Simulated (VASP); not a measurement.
# TaSnO3 (Pm-3m) in VASP: single point with r2SCAN+U

Aim: the single point of TaSnO3 with r2SCAN+U.

Everything below comes from runs of VASP 6.6.1. Logs are shortened: lines on timing, memory, paths and dates and some standing lists are left out, and cuts for length are marked.

## Step 1: Starting point

It takes space group Pm-3m (No. 221, cubic). The conventional cell has a = 3.880 Å, b = 3.880 Å, c = 3.880 Å, α = 90.00°, β = 90.00°, γ = 90.00°. Ta (site symmetry m-3m) has 6 O at 1.94 Å as nearest neighbours. Around Sn (site symmetry m-3m) lie 12 O at 2.74 Å. Around O (site symmetry 4/mmm) lie 2 Ta at 1.94 Å.

## Step 2: Single point, r2SCAN+U, collinear spin, typed start

Contents of POSCAR:

```
TaSnO3
1.0
    3.8800006200      0.0000000000      0.0000000000
    0.0000000000      3.8800006200      0.0000000000
    0.0000000000      0.0000000000      3.8800006200
Ta Sn O
1 1 3
Direct
    0.5000000000      0.5000000000      0.5000000000
    0.0000000000      0.0000000000      0.0000000000
    0.0000000000      0.5000000000      0.5000000000
    0.5000000000      0.0000000000      0.5000000000
    0.5000000000      0.5000000000      0.0000000000
```

Contents of INCAR.step1:

```
  PREC = Accurate
  ENCUT = 520
  ISMEAR = 0
  SIGMA = 0.05
  LREAL = False
  LASPH = True
  NELM = 150
  ISPIN = 2
  MAGMOM = 1 0 0 0 0
  LMAXMIX = 4
  LDAU = True
  LDAUTYPE = 1
  LDAUL = 2 -1 -1
  LDAUU = 2.5 0 0
  LDAUJ = 0.7 0 0
  NBANDS = 34
  GGA = PE
  ALGO = Normal
  EDIFF = 1E-4
  LWAVE = True
  LCHARG = False
```

Contents of INCAR.step2:

```
  PREC = Accurate
  ENCUT = 520
  EDIFF = 1E-7
  ISMEAR = 0
  SIGMA = 0.05
  LREAL = False
  LASPH = True
  NELM = 150
  ALGO = Normal
  ISIF = 2
  LWAVE = False
  LCHARG = False
  ISPIN = 2
  MAGMOM = 1 0 0 0 0
  LORBIT = 11
  LMAXMIX = 4
  LDAU = True
  LDAUTYPE = 1
  LDAUL = 2 -1 -1
  LDAUU = 2.5 0 0
  LDAUJ = 0.7 0 0
  LDAUPRINT = 1
  METAGGA = R2SCAN
  LMIXTAU = True
  NBANDS = 34
  ISTART = 1
```

Contents of KPOINTS:

```
regular mesh
0
Gamma
  5 5 5
```

Potentials or basis: VASP PAW PBE potentials, release 64 (Ta_pv, Sn_d, O).

Command:

```sh
$ cat potpaw_PBE.64/Ta_pv/POTCAR potpaw_PBE.64/Sn_d/POTCAR potpaw_PBE.64/O/POTCAR > POTCAR
$ cp INCAR.step1 INCAR
$ mpirun -np 1 vasp_std > vasp.out
$ cp INCAR.step2 INCAR
$ mpirun -np 1 vasp_std > vasp.out
```

OUTCAR:

```text
PREC = Accurate
   ENCUT = 520
   EDIFF = 1E-7
   ISMEAR = 0
   LREAL = False
   LASPH = True
   NELM = 150
   ISIF = 2
   ISPIN = 2
   LORBIT = 11
   METAGGA = R2SCAN
   ISTART = 1

 ion  position               nearest neighbor table
   1  0.500  0.500  0.500-   3 1.94   4 1.94   5 1.94   5 1.94   4 1.94   3 1.94   2 3.36   2 3.36
                             2 3.36   2 3.36   2 3.36   2 3.36   2 3.36   2 3.36
   2  0.000  0.000  0.000-   3 2.74   4 2.74   5 2.74   3 2.74   4 2.74   3 2.74   5 2.74   3 2.74
                             4 2.74   5 2.74   4 2.74   5 2.74   1 3.36   1 3.36   1 3.36   1 3.36
   3  0.000  0.500  0.500-   1 1.94   1 1.94   2 2.74   2 2.74   2 2.74   2 2.74
   4  0.500  0.000  0.500-   1 1.94   1 1.94   2 2.74   2 2.74   2 2.74   2 2.74
   5  0.500  0.500  0.000-   1 1.94   1 1.94   2 2.74   2 2.74   2 2.74   2 2.74

  LATTYP: Found a simple cubic cell.
 ALAT       =     3.8800006200

  Lattice vectors:

 A1 = (   3.8800006200,   0.0000000000,   0.0000000000)
 A2 = (   0.0000000000,   3.8800006200,   0.0000000000)
 A3 = (   0.0000000000,   0.0000000000,   3.8800006200)

Analysis of symmetry for initial positions (statically):
=====================================================================
 Subroutine PRICEL returns:
 Original cell was already a primitive cell.

 Routine SETGRP: Setting up the symmetry group for a
 simple cubic supercell.

 Subroutine GETGRP returns: Found 48 space group operations
 (whereof 48 operations were pure point group operations)
 out of a pool of 48 trial point group operations.

The static configuration has the point symmetry O_h .

Analysis of symmetry for dynamics (positions and initial velocities):
=====================================================================
 Subroutine PRICEL returns:
 Original cell was already a primitive cell.

 Routine SETGRP: Setting up the symmetry group for a
 simple cubic supercell.

 Subroutine GETGRP returns: Found 48 space group operations
 (whereof 48 operations were pure point group operations)
 out of a pool of 48 trial point group operations.

The dynamic configuration has the point symmetry O_h .

Analysis of structural, dynamic, and magnetic symmetry:
=====================================================================
 Subroutine PRICEL returns:
 Original cell was already a primitive cell.

 Routine SETGRP: Setting up the symmetry group for a
 simple cubic supercell.

 Subroutine GETGRP returns: Found 48 space group operations
[... 168 lines left out ...]
  o =  0.2942  v =  0.0000  0.0000  1.0000  0.0000  0.0097  0.0000  0.0000  0.0000  0.0000  0.0000      0.0000  0.0000  0.0000  0.0000  0.0000  0.0000  0.0000  0.0000  0.0000  0.0000

 number of electron      43.0000005 magnetization       0.2819436

 Free energy of the ion-electron system (eV)
  ---------------------------------------------------
  ext. energy  EPLUGINS =         0.00000000
  ---------------------------------------------------
  free energy    TOTEN  =       -99.12762429 eV

  energy without entropy =      -99.12471737  energy(sigma->0) =      -99.12617083

 E-fermi :   9.8679     XC(G=0): -12.8136

 val. band max:        9.8185147762   @ k =   0.2000   0.0000   0.0000
 cond. band min:       9.8996264623   @ k =   0.4000   0.2000   0.0000
 fundamental gap:      0.0811116861
 Fermi energy:         9.8679298150

 spin component 1

 k-point     1 :       0.0000    0.0000    0.0000
  band No.  band energies     occupation
      1     -28.8095      1.00000
      2     -28.8095      1.00000
      3     -28.8095      1.00000
      4     -14.4273      1.00000
      5     -14.4273      1.00000
      6     -14.3174      1.00000
[... 349 lines left out ...]
     32      20.2609      0.00000
     33      20.2609      0.00000
 Fermi energy:         9.8679298150

 spin component 2

 k-point     1 :       0.0000    0.0000    0.0000
  band No.  band energies     occupation
      1     -28.6300      1.00000
      2     -28.6300      1.00000
      3     -28.6300      1.00000
      4     -14.4259      1.00000
      5     -14.4259      1.00000
      6     -14.3137      1.00000
[... 349 lines left out ...]
     32      20.3070      0.00000
     33      20.3070      0.00000
 [bands above 33 left out]

------------------------ aborting loop because EDIFF is reached ----------------------------------------

  FORCE on cell =-STRESS in cart. coord.  units (eV):
  Direction    XX          YY          ZZ          XY          YZ          ZX
  --------------------------------------------------------------------------------------
  -------------------------------------------------------------------------------------
  Total       13.3599515     13.3599515     13.3599515     -0.0000000      0.0000000     -0.0000000
  in kB      366.4545179    366.4545179    366.4545179     -0.0000000      0.0000000     -0.0000000
  external PRESSURE =     366.4545179 kB  Pullay stress =       0.0000000 kB

 VOLUME and BASIS-vectors are now :
 -----------------------------------------------------------------------------
  energy-cutoff  :      520.00
  volume of cell :       58.41
      direct lattice vectors                 reciprocal lattice vectors
     3.880000620  0.000000000  0.000000000     0.257731918  0.000000000  0.000000000
     0.000000000  3.880000620  0.000000000     0.000000000  0.257731918  0.000000000
     0.000000000  0.000000000  3.880000620     0.000000000  0.000000000  0.257731918

 POSITION                                       TOTAL-FORCE (eV/Angst)
 -----------------------------------------------------------------------------------
      1.94000      1.94000      1.94000         0.000000      0.000000      0.000000
      0.00000      0.00000      0.00000         0.000000      0.000000      0.000000
      0.00000      1.94000      1.94000         0.000000      0.000000      0.000000
      1.94000      0.00000      1.94000         0.000000      0.000000      0.000000
      1.94000      1.94000      0.00000         0.000000      0.000000      0.000000
 -----------------------------------------------------------------------------------
    total drift:                                0.000000      0.000000     -0.000000

  FREE ENERGIE OF THE ION-ELECTRON SYSTEM (eV)
  ---------------------------------------------------
  free  energy   TOTEN  =       -99.1276242916 eV

  energy  without entropy=      -99.1247173663  energy(sigma->0) =      -99.12617083

 total charge

# of ion       s       p       d       tot
------------------------------------------
    1        0.382   6.418   2.287   9.086
    2        1.476   0.561  10.002  12.039
    3        1.589   3.566   0.000   5.156
    4        1.589   3.566   0.000   5.156
    5        1.589   3.566   0.000   5.156
--------------------------------------------------
tot          6.625  17.679  12.288  36.592

 magnetization (x)

# of ion       s       p       d       tot
------------------------------------------
    1        0.001   0.002   0.206   0.209
    2        0.001   0.006   0.002   0.009
    3        0.000  -0.001   0.000  -0.001
    4        0.000  -0.001   0.000  -0.001
    5        0.000  -0.001   0.000  -0.001
--------------------------------------------------
tot          0.003   0.005   0.208   0.216
```

OSZICAR.step1:

```text
N       E                     dE             d eps       ncg     rms          rms(c)
DAV:   1     0.469289506070E+03    0.46929E+03   -0.21824E+04  1458   0.176E+03
DAV:   2     0.138186135336E+02   -0.45547E+03   -0.42402E+03  1426   0.494E+02
DAV:   3    -0.428569501407E+02   -0.56676E+02   -0.55090E+02  1588   0.148E+02
DAV:   4    -0.448212369491E+02   -0.19643E+01   -0.19545E+01  1590   0.282E+01
DAV:   5    -0.448585682577E+02   -0.37331E-01   -0.37321E-01  1634   0.416E+00    0.416E+01
DAV:   6    -0.378777523131E+02    0.69808E+01   -0.23362E+01  1650   0.362E+01    0.150E+01
DAV:   7    -0.376943685119E+02    0.18338E+00   -0.20147E+00  1540   0.890E+00    0.127E+01
DAV:   8    -0.376436161154E+02    0.50752E-01   -0.24516E-01  1778   0.372E+00    0.291E+00
DAV:   9    -0.376358880288E+02    0.77281E-02   -0.55111E-02  1616   0.137E+00    0.787E-01
DAV:  10    -0.376358817623E+02    0.62664E-05   -0.32453E-03  1664   0.368E-01    0.238E-01
DAV:  11    -0.376362408915E+02   -0.35913E-03   -0.78860E-04  1512   0.170E-01    0.107E-01
DAV:  12    -0.376363118463E+02   -0.70955E-04   -0.41020E-04  1542   0.126E-01
   1 F= -.37636312E+02 E0= -.37634926E+02  d E =-.277237E-02  mag=     0.2703
```

Wall time 2.4 min (1 thread of AMD EPYC 7R43 (Zen 3), shared host); peak memory 0.18 GiB.

Results:

```yaml
Free_energy: -99.1276 eV
Pressure: 36.6 GPa
Band_gap_on_the_k_mesh: none (metal or under the smearing width)
Net_moment: 0.28 μB per cell
Site_moments: Ta +0.21; Sn +0.01; O -0.00 μB
Valence_electrons_inside_the_program's_atomic_spheres: Ta 9.09; Sn 12.04; O 5.16
```

Eigenvalues of the final occupation matrices:
```tsv
site	spin	trace	eigenvalues
site 1 d	1	1.28	0.23 0.23 0.23 0.29 0.29
site 1 d	2	1.07	0.16 0.16 0.16 0.29 0.29
```

Caveat: the pressure on the cell as given is tens of GPa; the PAW data sets were made with another functional, which shifts forces and pressure a little. The state reached can hang on the start; a lower one may exist.
